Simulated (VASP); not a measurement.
# NaAu2 (Fd-3m) in VASP: further runs, part 2 of 2

VASP 6.6.1. Earlier steps stand in the parts before.

## (4) Single point, r2SCAN

This run uses another cell than the first one, of 21.34 Å³/atom.

The input, POSCAR:

```
NaAu2
1.0
    0.0000000000      4.0006573600      4.0006573600
    4.0006573600      0.0000000000      4.0006573600
    4.0006573600      4.0006573600      0.0000000000
Na Au
2 4
Direct
    0.0000000000      0.0000000000      0.0000000000
    0.2500000000      0.2500000000      0.2500000000
    0.6250000000      0.6250000000      0.6250000000
    0.1250000000      0.6250000000      0.6250000000
    0.6250000000      0.6250000000      0.1250000000
    0.6250000000      0.1250000000      0.6250000000
```

The input, INCAR.step1:

```
SYSTEM = NaAu2
ALGO = Normal ; EDIFF = 1E-4
ENCUT = 520 ; GGA = PE
ISMEAR = -1 ; LASPH = .TRUE.
LCHARG = .FALSE. ; LREAL = .FALSE.
LWAVE = .TRUE. ; NBANDS = 38
NELM = 100 ; PREC = Accurate
SIGMA = 0.1
```

The input, INCAR.step2:

```
SYSTEM = NaAu2
ALGO = Normal ; EDIFF = 1E-6
ENCUT = 520 ; ISIF = 2
ISMEAR = -1 ; ISTART = 1
LASPH = .TRUE. ; LCHARG = .FALSE.
LMIXTAU = .TRUE. ; LREAL = .FALSE.
LWAVE = .FALSE. ; METAGGA = R2SCAN
NBANDS = 38 ; NELM = 100
PREC = Accurate ; SIGMA = 0.1
```

The input, KPOINTS:

```
k-points
0
G
  8 8 8
  0 0 0
```

Potentials or basis: VASP PAW PBE potentials, release 64 (Na_pv, Au).

The run is started by

```sh
$ cat potpaw_PBE.64/Na_pv/POTCAR potpaw_PBE.64/Au/POTCAR > POTCAR
$ cp INCAR.step1 INCAR
$ mpirun -np 1 vasp_std > vasp.out
$ cp INCAR.step2 INCAR
$ mpirun -np 1 vasp_std > vasp.out
```

OUTCAR:

```text
SYSTEM = NaAu2
   EDIFF = 1E-6
   ENCUT = 520
   ISIF = 2
   ISMEAR = -1
   ISTART = 1
   LASPH = .TRUE.
   LREAL = .FALSE.
   METAGGA = R2SCAN
   NELM = 100
   PREC = Accurate

 ion  position               nearest neighbor table
   1  0.000  0.000  0.000-
   2  0.250  0.250  0.250-
   3  0.625  0.625  0.625-   4 2.83   5 2.83   6 2.83   5 2.83   6 2.83   4 2.83
   4  0.125  0.625  0.625-   3 2.83   5 2.83   6 2.83   3 2.83   5 2.83   6 2.83
   5  0.625  0.625  0.125-   3 2.83   3 2.83   4 2.83   6 2.83   6 2.83   4 2.83
   6  0.625  0.125  0.625-   3 2.83   5 2.83   3 2.83   4 2.83   5 2.83   4 2.83

  LATTYP: Found a face centered cubic cell.
 ALAT       =     8.0013147200

  Lattice vectors:

 A1 = (   0.0000000000,   4.0006573600,   4.0006573600)
 A2 = (   4.0006573600,   0.0000000000,   4.0006573600)
 A3 = (   4.0006573600,   4.0006573600,   0.0000000000)

Analysis of symmetry for initial positions (statically):
=====================================================================
 Subroutine PRICEL returns:
 Original cell was already a primitive cell.

 Routine SETGRP: Setting up the symmetry group for a
 face centered cubic supercell.

 Subroutine GETGRP returns: Found 48 space group operations
 (whereof 24 operations were pure point group operations)
 out of a pool of 48 trial point group operations.

The static configuration has the point symmetry T_d .
 The point group associated with its full space group is O_h .

Analysis of symmetry for dynamics (positions and initial velocities):
=====================================================================
 Subroutine PRICEL returns:
 Original cell was already a primitive cell.

 Routine SETGRP: Setting up the symmetry group for a
 face centered cubic supercell.

 Subroutine GETGRP returns: Found 48 space group operations
 (whereof 24 operations were pure point group operations)
 out of a pool of 48 trial point group operations.

The dynamic configuration has the point symmetry T_d .
 The point group associated with its full space group is O_h .

 Subroutine INISYM returns: Found 48 space group operations
 (whereof 24 operations are pure point group operations),
 and found     1 'primitive' translations

----------------------------------------------------------------------------------------

                                     Primitive cell

  volume of cell :     128.0631

  direct lattice vectors                    reciprocal lattice vectors
     0.000000000  4.000657360  4.000657360    -0.124979461  0.124979461  0.124979461
     4.000657360  0.000000000  4.000657360     0.124979461 -0.124979461  0.124979461
     4.000657360  4.000657360  0.000000000     0.124979461  0.124979461 -0.124979461

  length of vectors
     5.657783897  5.657783897  5.657783897     0.216470776  0.216470776  0.216470776

  position of ions in fractional coordinates (direct lattice)
     0.000000000  0.000000000  0.000000000
     0.250000000  0.250000000  0.250000000
     0.625000000  0.625000000  0.625000000
     0.125000000  0.625000000  0.625000000
     0.625000000  0.625000000  0.125000000
[... 33 lines left out ...]
 ===========================================

 Found     29 irreducible k-points:

 Following reciprocal coordinates:
            Coordinates               Weight
  0.000000  0.000000  0.000000      1.000000
  0.125000  0.000000  0.000000      8.000000
  0.250000  0.000000  0.000000      8.000000
  0.375000  0.000000  0.000000      8.000000
  0.500000  0.000000  0.000000      4.000000
  0.125000  0.125000  0.000000      6.000000
[... 16 lines left out ...]
  0.500000  0.250000  0.125000     48.000000
 -0.375000  0.250000  0.125000     24.000000
 [... further k-points ...]
   k-points           NKPTS =     29   k-points in BZ     NKDIM =     29   number of bands    NBANDS=     38
   number of dos      NEDOS =    301   number of ions     NIONS =      6
   total plane-waves  NPLWV =  74088
   dimension x,y,z NGX =    42 NGY =   42 NGZ =   42
   dimension x,y,z NGXF=    84 NGYF=   84 NGZF=   84
   ions per type =               2   4
   NGX,Y,Z   is equivalent  to a cutoff of  12.34, 12.34, 12.34 a.u.
   NGXF,Y,Z  is equivalent  to a cutoff of  24.68, 24.68, 24.68 a.u.
 SYSTEM =  NaAu2
   PREC   = accura    normal or accurate (medium, high low for compatibility)
   ISTART =      1    job   : 0-new  1-cont  2-samecut
   ICHARG =      0    charge: 1-file 2-atom 10-const
   ISPIN  =      1    spin polarized calculation?
   LNONCOLLINEAR =      F non collinear calculations
   LSORBIT =      F    spin-orbit coupling
   LASPH  =      T    aspherical Exc in radial PAW
   ENCUT  =  520.0 eV  38.22 Ry    6.18 a.u.  10.52 10.52 10.52*2*pi/ulx,y,z
   NELM   =    100;   NELMIN=  2; NELMDL=  0     # of ELM steps
   EDIFF  = 0.1E-05   stopping-criterion for ELM
   LREAL  =      F    real-space projection
   EDIFFG = 0.1E-04   stopping-criterion for IOM
   NSW    =      0    number of steps for IOM
   IBRION =     -1    ionic relax: 0-MD 1-quasi-New 2-CG
   NFREE  =      0    steps in history (QN), initial steepest desc. (CG)
   ISIF   =      2    stress and relaxation
   ISYM   =      2    0-nonsym 1-usesym 2-fastsym
   POTIM  = 0.5000    time-step for ionic-motion
   TEBEG  =    0.0;   TEEND  =   0.0 temperature during run
   PSTRESS=    0.0 pullay stress
   NELECT =      58.0000    total number of electrons
   NUPDOWN=      -1.0000    fix difference up-down
   EMIN   =  10.00;   EMAX   =-10.00  energy-range for DOS
   EFERMI =   0.00;   METHOD = LEGACY
   ISMEAR =    -1;   SIGMA  =   0.10  broadening in eV -4-tet -1-fermi 0-gaus
   EFERMI_NEDOS =   21; number of points for ismear=-14 and -15
   IALGO  =     38    algorithm
   IMIX   =      4    mixing-type and parameters
     AMIX     =   0.40;   BMIX     =  1.00
     AMIX_MAG =   1.60;   BMIX_MAG =  1.00
  volume/ion in A,a.u.               =      21.34       144.04
  Fermi-wavevector in a.u.,A,eV,Ry     =   1.257215  2.375791 21.505218  1.580589
  Thomas-Fermi vector in A             =   2.390885
   LORBIT       =      0    0 simple, 1 ext, 2 COOP (PROOUT), +10 PAW based schemes
   METAGGA = R2SCAN    functional components
   LHFCALC =     F    Hartree Fock is set to
   AEXX    =    0.0000 exact exchange contribution
   IVDW    =     0    specifies the selected vdW correction
   LEPSILON=     F    determine dielectric tensor
   LRPA    =     F    only Hartree local field effects (RPA)
 non-spin polarized calculation
  energy-cutoff  :      520.00
  volume of cell :      128.06
 maximum number of plane-waves:      3479
   NGX = 21   NGY = 21   NGZ = 21

 number of electron      57.9999989 magnetization

 Free energy of the ion-electron system (eV)
  ---------------------------------------------------
  ext. energy  EPLUGINS =         0.00000000
  ---------------------------------------------------
  free energy    TOTEN  =      -211.80565412 eV

  energy without entropy =     -211.76186254  energy(sigma->0) =     -211.78375833

 E-fermi :   4.9112     XC(G=0): -10.8269

 val. band max:        4.8652510480   @ k =   0.3750   0.1250   0.0000
 cond. band min:       4.9748589222   @ k =  -0.1250   0.1250   0.0000
 fundamental gap:      0.1096078742
 Fermi energy:         4.9112107933

 k-point     1 :       0.0000    0.0000    0.0000
  band No.  band energies     occupation
      1     -20.3352      2.00000
      2     -20.3348      2.00000
      3     -20.3348      2.00000
      4     -20.3157      2.00000
      5     -20.3153      2.00000
      6     -20.3153      2.00000
[... 973 lines left out ...]
     37      12.1714      0.00000
     38      13.2608      0.00000

 [... further k-points ...]

------------------------ aborting loop because EDIFF is reached ----------------------------------------

  FORCE on cell =-STRESS in cart. coord.  units (eV):
  Direction    XX          YY          ZZ          XY          YZ          ZX
  --------------------------------------------------------------------------------------
  -------------------------------------------------------------------------------------
  Total       -3.2575213     -3.2575213     -3.2575213     -0.0000000     -0.0000000      0.0000000
  in kB      -40.7543326    -40.7543326    -40.7543326     -0.0000000     -0.0000000      0.0000000
  external PRESSURE =     -40.7543326 kB  Pullay stress =       0.0000000 kB

 VOLUME and BASIS-vectors are now :
 -----------------------------------------------------------------------------
  energy-cutoff  :      520.00
  volume of cell :      128.06
      direct lattice vectors                 reciprocal lattice vectors
     0.000000000  4.000657360  4.000657360    -0.124979461  0.124979461  0.124979461
     4.000657360  0.000000000  4.000657360     0.124979461 -0.124979461  0.124979461
     4.000657360  4.000657360  0.000000000     0.124979461  0.124979461 -0.124979461

 POSITION                                       TOTAL-FORCE (eV/Angst)
 -----------------------------------------------------------------------------------
      0.00000      0.00000      0.00000         0.000000     -0.000000      0.000000
      2.00033      2.00033      2.00033        -0.000000      0.000000     -0.000000
      5.00082      5.00082      5.00082         0.000000      0.000000     -0.000000
      5.00082      3.00049      3.00049         0.000000      0.000000     -0.000000
      3.00049      3.00049      5.00082         0.000000      0.000000     -0.000000
      3.00049      5.00082      3.00049         0.000000      0.000000     -0.000000
 -----------------------------------------------------------------------------------
    total drift:                                0.000000      0.000000      0.000000

  FREE ENERGIE OF THE ION-ELECTRON SYSTEM (eV)
  ---------------------------------------------------
  free  energy   TOTEN  =      -211.8056541246 eV

  energy  without entropy=     -211.7618625423  energy(sigma->0) =     -211.78375833
```

Run time: 7.4 min. Hardware: 1 thread of AMD EPYC 9R14 (Zen 4), shared host; peak memory 0.32 GiB.

Results:

| Item | Value |
| --- | --- |
| Free energy | -211.8057 eV |
| Pressure | -4.1 GPa |
| Band gap on the k mesh | zero (bands 29 and 30 overlap by 2.23 eV) |

Levels at points of the mesh, in eV from the Fermi level:
```
           k point  band 26  band 27  band 28  band 29  band 30  band 31  band 32  band 33
(0.00, 0.00, 0.00)    -1.64    -1.64     0.32     1.21     1.21     1.21     3.33     3.33
(0.50, 0.00, 0.00)    -3.07    -3.07    -1.64     0.66     1.96     1.96     1.97     1.97
(0.50, 0.50, 0.00)    -3.18    -3.11    -3.11     0.46     0.46     0.96     0.96     7.24
```

Caveat: the cell stands under tension; the PAW data sets were made with another functional, which shifts forces and pressure a little; spin-orbit coupling is left out, which moves the levels of the heavy elements.

## (5) The runs side by side

```tsv
cell	gap on the mesh (eV)	pressure (GPa)
a = 5.586 Å, angles 60.0°, 6 atoms	none	-1.5
a = 5.622 Å, angles 60.0°, 6 atoms	none	-2.9
a = 5.658 Å, angles 60.0°, 6 atoms	none	-4.1
```

Alike in all rows: task single point; level r2SCAN; potentials or basis VASP PAW PBE potentials, release 64 (Na_pv, Au); no spin polarisation; k mesh 8 × 8 × 8; cutoff (eV) 520; smearing fermi-dirac 0.1 eV.

Caveats: the PAW data sets were made with another functional, which shifts forces and pressure a little; spin-orbit coupling is left out, which moves the levels of the heavy elements; the cell stands under tension (at least some runs).

Absolute energies hang on the potentials; compare differences alone.
